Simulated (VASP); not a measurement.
# SrAl2H2 (P3m1) in VASP: a series of runs

The runs below take SrAl2H2 through single point, with PBEsol.

Program: VASP 6.6.1. These are calculated values, not measurements. Logs are shortened: lines on timing, memory, paths and dates and some standing lists are left out, and cuts for length are marked.

### Step 1. The cell of the first run

Symmetry: P3m1, No. 156, trigonal system. The conventional cell has a = 4.525 Å, b = 4.525 Å, c = 4.721 Å, α = 90.00°, β = 90.00°, γ = 120.00°. Sr (site symmetry 3m) has 6 H at 2.64 to 2.67 Å and 12 Al at 3.33 to 3.72 Å within 3.8 Å. Within 2.3 Å of Al (site symmetry 3m) lie 1 H at 1.71 Å. Within 2.3 Å of Al (site symmetry 3m) lie 1 H at 1.71 Å. Within 2.3 Å of H (site symmetry 3m) lie 1 Al at 1.71 Å. Within 2.3 Å of H (site symmetry 3m) lie 1 Al at 1.71 Å.

### Step 2. Single point, PBEsol (all Sr atoms moved -0.100 Å, as atom 1 along Cartesian [0 0 1])

Input file INCAR:

```
ALGO = Normal
EDIFF = 1E-6
ENCUT = 520
GGA = PS
ISIF = 2
ISMEAR = 0
LASPH = True
LCHARG = False
LREAL = False
LWAVE = False
NBANDS = 17
NELM = 60
PREC = Accurate
SIGMA = 0.15
```

Input file KPOINTS:

```
k-points
0
Gamma
  12 12 10
```

Input file POSCAR:

```
SrAl2H2
1.0
    4.5252979390      0.0000000000      0.0000000000
   -2.2626489695      3.9190229748      0.0000000000
    0.0000000000      0.0000000000      4.7214000000
Sr Al H
1 2 2
Direct
    0.0000000000      0.0000000000     -0.0211801584
    0.3333333333      0.6666666667      0.4589000000
    0.6666666667      0.3333333333      0.5411000000
    0.3333333333      0.6666666667      0.0976000000
    0.6666666667      0.3333333333      0.9024000000
```

Potentials or basis: VASP PAW PBE potentials, release 64 (Sr_sv, Al, H).

Run with:

```bash
$ cat potpaw_PBE.64/Sr_sv/POTCAR potpaw_PBE.64/Al/POTCAR potpaw_PBE.64/H/POTCAR > POTCAR
$ mpirun -np 1 vasp_std > vasp.out
```

OUTCAR:

```text
EDIFF = 1E-6
   ENCUT = 520
   GGA = PS
   ISIF = 2
   ISMEAR = 0
   LASPH = True
   LREAL = False
   NELM = 60
   PREC = Accurate

 ion  position               nearest neighbor table
   1  0.000  0.000  0.979-   5 2.64   5 2.64   5 2.64   4 2.67   4 2.67   4 2.67   3 3.33   3 3.33
                             3 3.33   2 3.46   2 3.46   2 3.46   2 3.58   2 3.58   2 3.58   3 3.72
   2  0.333  0.667  0.459-   4 1.71   3 2.64   3 2.64   3 2.64   1 3.46   1 3.46   1 3.46   1 3.58
                             1 3.58   1 3.58
   3  0.667  0.333  0.541-   5 1.71   2 2.64   2 2.64   2 2.64   1 3.33   1 3.33   1 3.33   1 3.72
                             1 3.72   1 3.72
   4  0.333  0.667  0.098-   2 1.71   1 2.67   1 2.67   1 2.67
   5  0.667  0.333  0.902-   3 1.71   1 2.64   1 2.64   1 2.64

  LATTYP: Found a hexagonal cell.
 ALAT       =     4.5252979390
 C/A-ratio  =     1.0433346188

  Lattice vectors:

 A1 = (   4.5252979390,   0.0000000000,   0.0000000000)
 A2 = (  -2.2626489695,   3.9190229748,   0.0000000000)
 A3 = (   0.0000000000,   0.0000000000,   4.7214000000)

Analysis of symmetry for initial positions (statically):
=====================================================================
 Subroutine PRICEL returns:
 Original cell was already a primitive cell.

 Routine SETGRP: Setting up the symmetry group for a
 hexagonal supercell.

 Subroutine GETGRP returns: Found  6 space group operations
 (whereof  6 operations were pure point group operations)
 out of a pool of 24 trial point group operations.

The static configuration has the point symmetry C_3v.

Analysis of symmetry for dynamics (positions and initial velocities):
=====================================================================
 Subroutine PRICEL returns:
 Original cell was already a primitive cell.

 Routine SETGRP: Setting up the symmetry group for a
 hexagonal supercell.

 Subroutine GETGRP returns: Found  6 space group operations
 (whereof  6 operations were pure point group operations)
 out of a pool of 24 trial point group operations.

The dynamic configuration has the point symmetry C_3v.

 Subroutine INISYM returns: Found  6 space group operations
 (whereof  6 operations are pure point group operations),
 and found     1 'primitive' translations

[... 100 lines left out ...]
   EDIFF  = 0.1E-05   stopping-criterion for ELM
   LREAL  =      F    real-space projection
   EDIFFG = 0.1E-04   stopping-criterion for IOM
   NSW    =      0    number of steps for IOM
   IBRION =     -1    ionic relax: 0-MD 1-quasi-New 2-CG
   NFREE  =      0    steps in history (QN), initial steepest desc. (CG)
   ISIF   =      2    stress and relaxation
   ISYM   =      2    0-nonsym 1-usesym 2-fastsym
   POTIM  = 0.5000    time-step for ionic-motion
   TEBEG  =    0.0;   TEEND  =   0.0 temperature during run
   PSTRESS=    0.0 pullay stress
   NELECT =      18.0000    total number of electrons
   NUPDOWN=      -1.0000    fix difference up-down
   EMIN   =  10.00;   EMAX   =-10.00  energy-range for DOS
   EFERMI =   0.00;   METHOD = LEGACY
   ISMEAR =     0;   SIGMA  =   0.15  broadening in eV -4-tet -1-fermi 0-gaus
   EFERMI_NEDOS =   21; number of points for ismear=-14 and -15
   IALGO  =     38    algorithm
   IMIX   =      4    mixing-type and parameters
     AMIX     =   0.40;   BMIX     =  1.00
     AMIX_MAG =   1.60;   BMIX_MAG =  1.00
  volume/ion in A,a.u.               =      16.75       113.01
  Fermi-wavevector in a.u.,A,eV,Ry     =   0.980694  1.853244 13.085562  0.961762
  Thomas-Fermi vector in A             =   2.111644
   LORBIT       =      0    0 simple, 1 ext, 2 COOP (PROOUT), +10 PAW based schemes
   GGA     = PS    functional components
   LHFCALC =     F    Hartree Fock is set to
   AEXX    =    0.0000 exact exchange contribution
   IVDW    =     0    specifies the selected vdW correction
   LEPSILON=     F    determine dielectric tensor
   LRPA    =     F    only Hartree local field effects (RPA)
 non-spin polarized calculation
 Gauss-broadening in eV      SIGMA  =   0.15
  energy-cutoff  :      520.00
  volume of cell :       83.73
 maximum number of plane-waves:      2292
 NGX is ok and might be reduce to    36
   NGX = 17   NGY = 17   NGZ = 17

 number of electron      17.9999999 magnetization

 Free energy of the ion-electron system (eV)
  ---------------------------------------------------
  ext. energy  EPLUGINS =         0.00000000
  ---------------------------------------------------
  free energy    TOTEN  =       -18.13512080 eV

  energy without entropy =      -18.13212610  energy(sigma->0) =      -18.13362345

 E-fermi :   3.9859     XC(G=0):  -9.1983

 val. band max:        3.9483099962   @ k =   0.4167   0.0000   0.1000
 cond. band min:       4.0290129514   @ k =   0.0833   0.0000   0.4000
 fundamental gap:      0.0807029551
 Fermi energy:         3.9858880276

 k-point     1 :       0.0000    0.0000    0.0000
  band No.  band energies     occupation
      1     -31.6236      2.00000
      2     -13.6802      2.00000
      3     -13.6335      2.00000
      4     -13.6335      2.00000
      5      -4.7390      2.00000
      6      -0.2014      2.00000
[... 457 lines left out ...]
      4     -13.6399      2.00000
      5      -4.3947      2.00000
      6      -0.7253      2.00000
[... 9 lines left out ...]
     16       8.6199      0.00000
     17       8.8554      0.00000

 [... further k-points ...]

------------------------ aborting loop because EDIFF is reached ----------------------------------------

  FORCE on cell =-STRESS in cart. coord.  units (eV):
  Direction    XX          YY          ZZ          XY          YZ          ZX
  --------------------------------------------------------------------------------------
  -------------------------------------------------------------------------------------
  Total       -0.6615156     -0.6615156     -0.4483425      0.0000000      0.0000000      0.0000000
  in kB      -12.6577030    -12.6577030     -8.5787633      0.0000000      0.0000000      0.0000000
  external PRESSURE =     -11.2980564 kB  Pullay stress =       0.0000000 kB

 VOLUME and BASIS-vectors are now :
 -----------------------------------------------------------------------------
  energy-cutoff  :      520.00
  volume of cell :       83.73
      direct lattice vectors                 reciprocal lattice vectors
     4.525297939  0.000000000  0.000000000     0.220979925  0.127582819  0.000000000
    -2.262648969  3.919022975  0.000000000     0.000000000  0.255165639  0.000000000
     0.000000000  0.000000000  4.721400000     0.000000000  0.000000000  0.211801584

 POSITION                                       TOTAL-FORCE (eV/Angst)
 -----------------------------------------------------------------------------------
      0.00000      0.00000      4.62140         0.000000     -0.000000      0.229340
     -0.00000      2.61268      2.16665        -0.000000     -0.000000      0.079058
      2.26265      1.30634      2.55475         0.000000      0.000000     -0.303381
     -0.00000      2.61268      0.46081         0.000000     -0.000000     -0.138827
      2.26265      1.30634      4.26059        -0.000000      0.000000      0.133809
 -----------------------------------------------------------------------------------
    total drift:                               -0.000000      0.000000     -0.000180

  FREE ENERGIE OF THE ION-ELECTRON SYSTEM (eV)
  ---------------------------------------------------
  free  energy   TOTEN  =       -18.1351208023 eV

  energy  without entropy=      -18.1321261039  energy(sigma->0) =      -18.13362345
```

Run time: 2.5 min. Hardware: 1 thread of AMD EPYC 9R45 (Zen 5), shared host; peak memory 0.35 GiB.

What came out:

```
Free energy            : -18.1351 eV
Pressure               : -1.1 GPa
Largest force          : 0.303 eV/Å
Band gap on the k mesh : zero (bands 9 and 10 overlap by 0.59 eV)
```

Forces on the atoms (eV/Å):
```
Sr   0.000  0.000  0.229
Al   0.000  0.000  0.079
Al   0.000  0.000 -0.303
H    0.000  0.000 -0.139
H    0.000  0.000  0.134
```

Levels at points of the mesh, in eV from the Fermi level:
```tsv
k point	band 7	band 8	band 9	band 10	band 11	band 12
(0.00, 0.00, 0.00)	-3.29	-0.53	-0.53	0.40	2.73	2.73
(0.50, 0.00, 0.00)	-2.83	-1.87	-0.98	-0.17	2.05	2.38
(0.00, 0.00, 0.50)	-2.37	0.41	0.41	1.13	1.13	1.61
(0.50, 0.00, 0.50)	-4.08	-3.67	-1.33	1.40	2.65	3.77
```

Caveat: the cell differs from its parent crystal (all Sr atoms moved -0.100 Å, as atom 1 along Cartesian [0 0 1]); the PAW data sets were made with another functional, which shifts forces and pressure a little.

### Step 3. Single point, PBEsol (all Sr atoms moved +0.075 Å, as atom 1 along Cartesian [0 0 1])

Input file INCAR:

```
SYSTEM = SrAl2H2
PREC = Accurate
ENCUT = 520
EDIFF = 1E-6
ISMEAR = 0
SIGMA = 0.15
LREAL = .False.
LASPH = .True.
NELM = 80
ALGO = Normal
ISIF = 2
LWAVE = .False.
LCHARG = .False.
GGA = PS
NBANDS = 17
```

Input file KPOINTS:

```
Automatic mesh
0
Gamma
  12 12 10
  0 0 0
```

POSCAR: that of step 2 with these lines changed.

```diff
@@ -8,3 +8,3 @@
 Direct
-    0.0000000000      0.0000000000     -0.0211801584
+    0.0000000000      0.0000000000      0.0158851188
     0.3333333333      0.6666666667      0.4589000000
```

Potentials or basis: VASP PAW PBE potentials, release 64 (Sr_sv, Al, H).

Run with:

```bash
$ cat potpaw_PBE.64/Sr_sv/POTCAR potpaw_PBE.64/Al/POTCAR potpaw_PBE.64/H/POTCAR > POTCAR
$ mpirun -np 1 vasp_std > vasp.out
```

Wall time 2.5 min (1 thread of AMD EPYC 9R45 (Zen 5), shared host); peak memory 0.35 GiB.

The run converged. Its results:

- Free energy: -18.1401 eV
- Pressure: -1.2 GPa
- Largest force: 0.276 eV/Å
- Band gap on the k mesh: zero (bands 9 and 10 overlap by 0.61 eV)

Forces on the atoms (eV/Å):
```
Sr   0.000  0.000 -0.172
Al   0.000  0.000  0.276
Al   0.000  0.000 -0.108
H    0.000  0.000 -0.134
H    0.000  0.000  0.138
```

Stress tensor (GPa, compression positive):
```
-1.31  0.00  0.00
 0.00 -1.31  0.00
 0.00  0.00 -0.91
```

Levels at points of the mesh, in eV from the Fermi level:
```
           k point  band 5  band 6  band 7  band 8  band 9  band 10  band 11  band 12  band 13  band 14
(0.00, 0.00, 0.00)   -8.72   -4.18   -3.30   -0.53   -0.53     0.41     2.74     2.74     3.81     3.81
(0.50, 0.00, 0.00)   -6.88   -6.33   -2.83   -1.86   -0.98    -0.18     2.05     2.38     2.74     4.29
(0.00, 0.00, 0.50)   -7.35   -6.84   -2.37    0.43    0.43     1.13     1.13     1.61     1.84     1.84
(0.50, 0.00, 0.50)   -6.51   -5.61   -4.08   -3.67   -1.33     1.41     2.65     3.77     4.69     4.75
```

Caveat: the cell differs from its parent crystal (all Sr atoms moved +0.075 Å, as atom 1 along Cartesian [0 0 1]); the PAW data sets were made with another functional, which shifts forces and pressure a little.

### Step 4. Single point, PBEsol (all Sr atoms moved -0.050 Å, as atom 1 along Cartesian [0 0 1])

Input file INCAR:

```
ALGO = Normal ; EDIFF = 1E-6
ENCUT = 520 ; GGA = PS
ISIF = 2 ; ISMEAR = 0
LASPH = True ; LCHARG = False
LREAL = False ; LWAVE = False
NBANDS = 17 ; NELM = 100
PREC = Accurate ; SIGMA = 0.15
```

Input file KPOINTS:

```
k-points
0
Gamma
  12 12 10
```

POSCAR: that of step 3 with these lines changed.

```diff
@@ -8,3 +8,3 @@
 Direct
-    0.0000000000      0.0000000000      0.0158851188
+    0.0000000000      0.0000000000     -0.0105900792
     0.3333333333      0.6666666667      0.4589000000
```

Run with:

```bash
$ cat potpaw_PBE.64/Sr_sv/POTCAR potpaw_PBE.64/Al/POTCAR potpaw_PBE.64/H/POTCAR > POTCAR
$ mpirun -np 1 vasp_std > vasp.out
```

Run time: 2.7 min. Hardware: 1 thread of AMD EPYC 9R45 (Zen 5), shared host; peak memory 0.35 GiB.

Results (log left out):

```
Free energy            : -18.1437 eV
Pressure               : -1.2 GPa
Largest force          : 0.249 eV/Å
Band gap on the k mesh : zero (bands 9 and 10 overlap by 0.63 eV)
```

Forces on the atoms (eV/Å):
```
Sr   0.000  0.000  0.114
Al   0.000  0.000  0.137
Al   0.000  0.000 -0.249
H    0.000  0.000 -0.137
H    0.000  0.000  0.135
```

Stress tensor (GPa, compression positive):
```
-1.33  0.00  0.00
 0.00 -1.33  0.00
 0.00  0.00 -0.95
```

Levels at points of the mesh, in eV from the Fermi level:
| k point | band 6 | band 7 | band 8 | band 9 | band 10 | band 11 | band 12 | band 13 |
| --- | --- | --- | --- | --- | --- | --- | --- | --- |
| (0.00, 0.00, 0.00) | -4.18 | -3.30 | -0.53 | -0.53 | 0.41 | 2.75 | 2.75 | 3.80 |
| (0.50, 0.00, 0.00) | -6.33 | -2.83 | -1.85 | -0.97 | -0.19 | 2.06 | 2.39 | 2.74 |
| (0.00, 0.00, 0.50) | -6.85 | -2.37 | 0.44 | 0.44 | 1.13 | 1.13 | 1.61 | 1.84 |
| (0.50, 0.00, 0.50) | -5.61 | -4.08 | -3.67 | -1.33 | 1.41 | 2.65 | 3.77 | 4.69 |

Caveat: the cell differs from its parent crystal (all Sr atoms moved -0.050 Å, as atom 1 along Cartesian [0 0 1]); the PAW data sets were made with another functional, which shifts forces and pressure a little.

### Step 5. Summary

| cell | gap on the mesh (eV) | pressure (GPa) | largest force (eV/Å) |
| --- | --- | --- | --- |
| as given, atomic positions A | none | -1.1 | 0.30 |
| as given, atomic positions B | none | -1.2 | 0.28 |
| as given, atomic positions C | none | -1.2 | 0.25 |

Alike in all rows: task single point; level PBEsol; potentials or basis VASP PAW PBE potentials, release 64 (Sr_sv, Al, H); no spin polarisation; k mesh 12 × 12 × 10; cutoff (eV) 520; smearing gaussian 0.15 eV.

Caveats: the PAW data sets were made with another functional, which shifts forces and pressure a little.

Total energies depend on the potentials used, so only differences within one code and one set of settings carry meaning.

The gap in the log of VASP goes by the Fermi energy; the results here count the filled bands.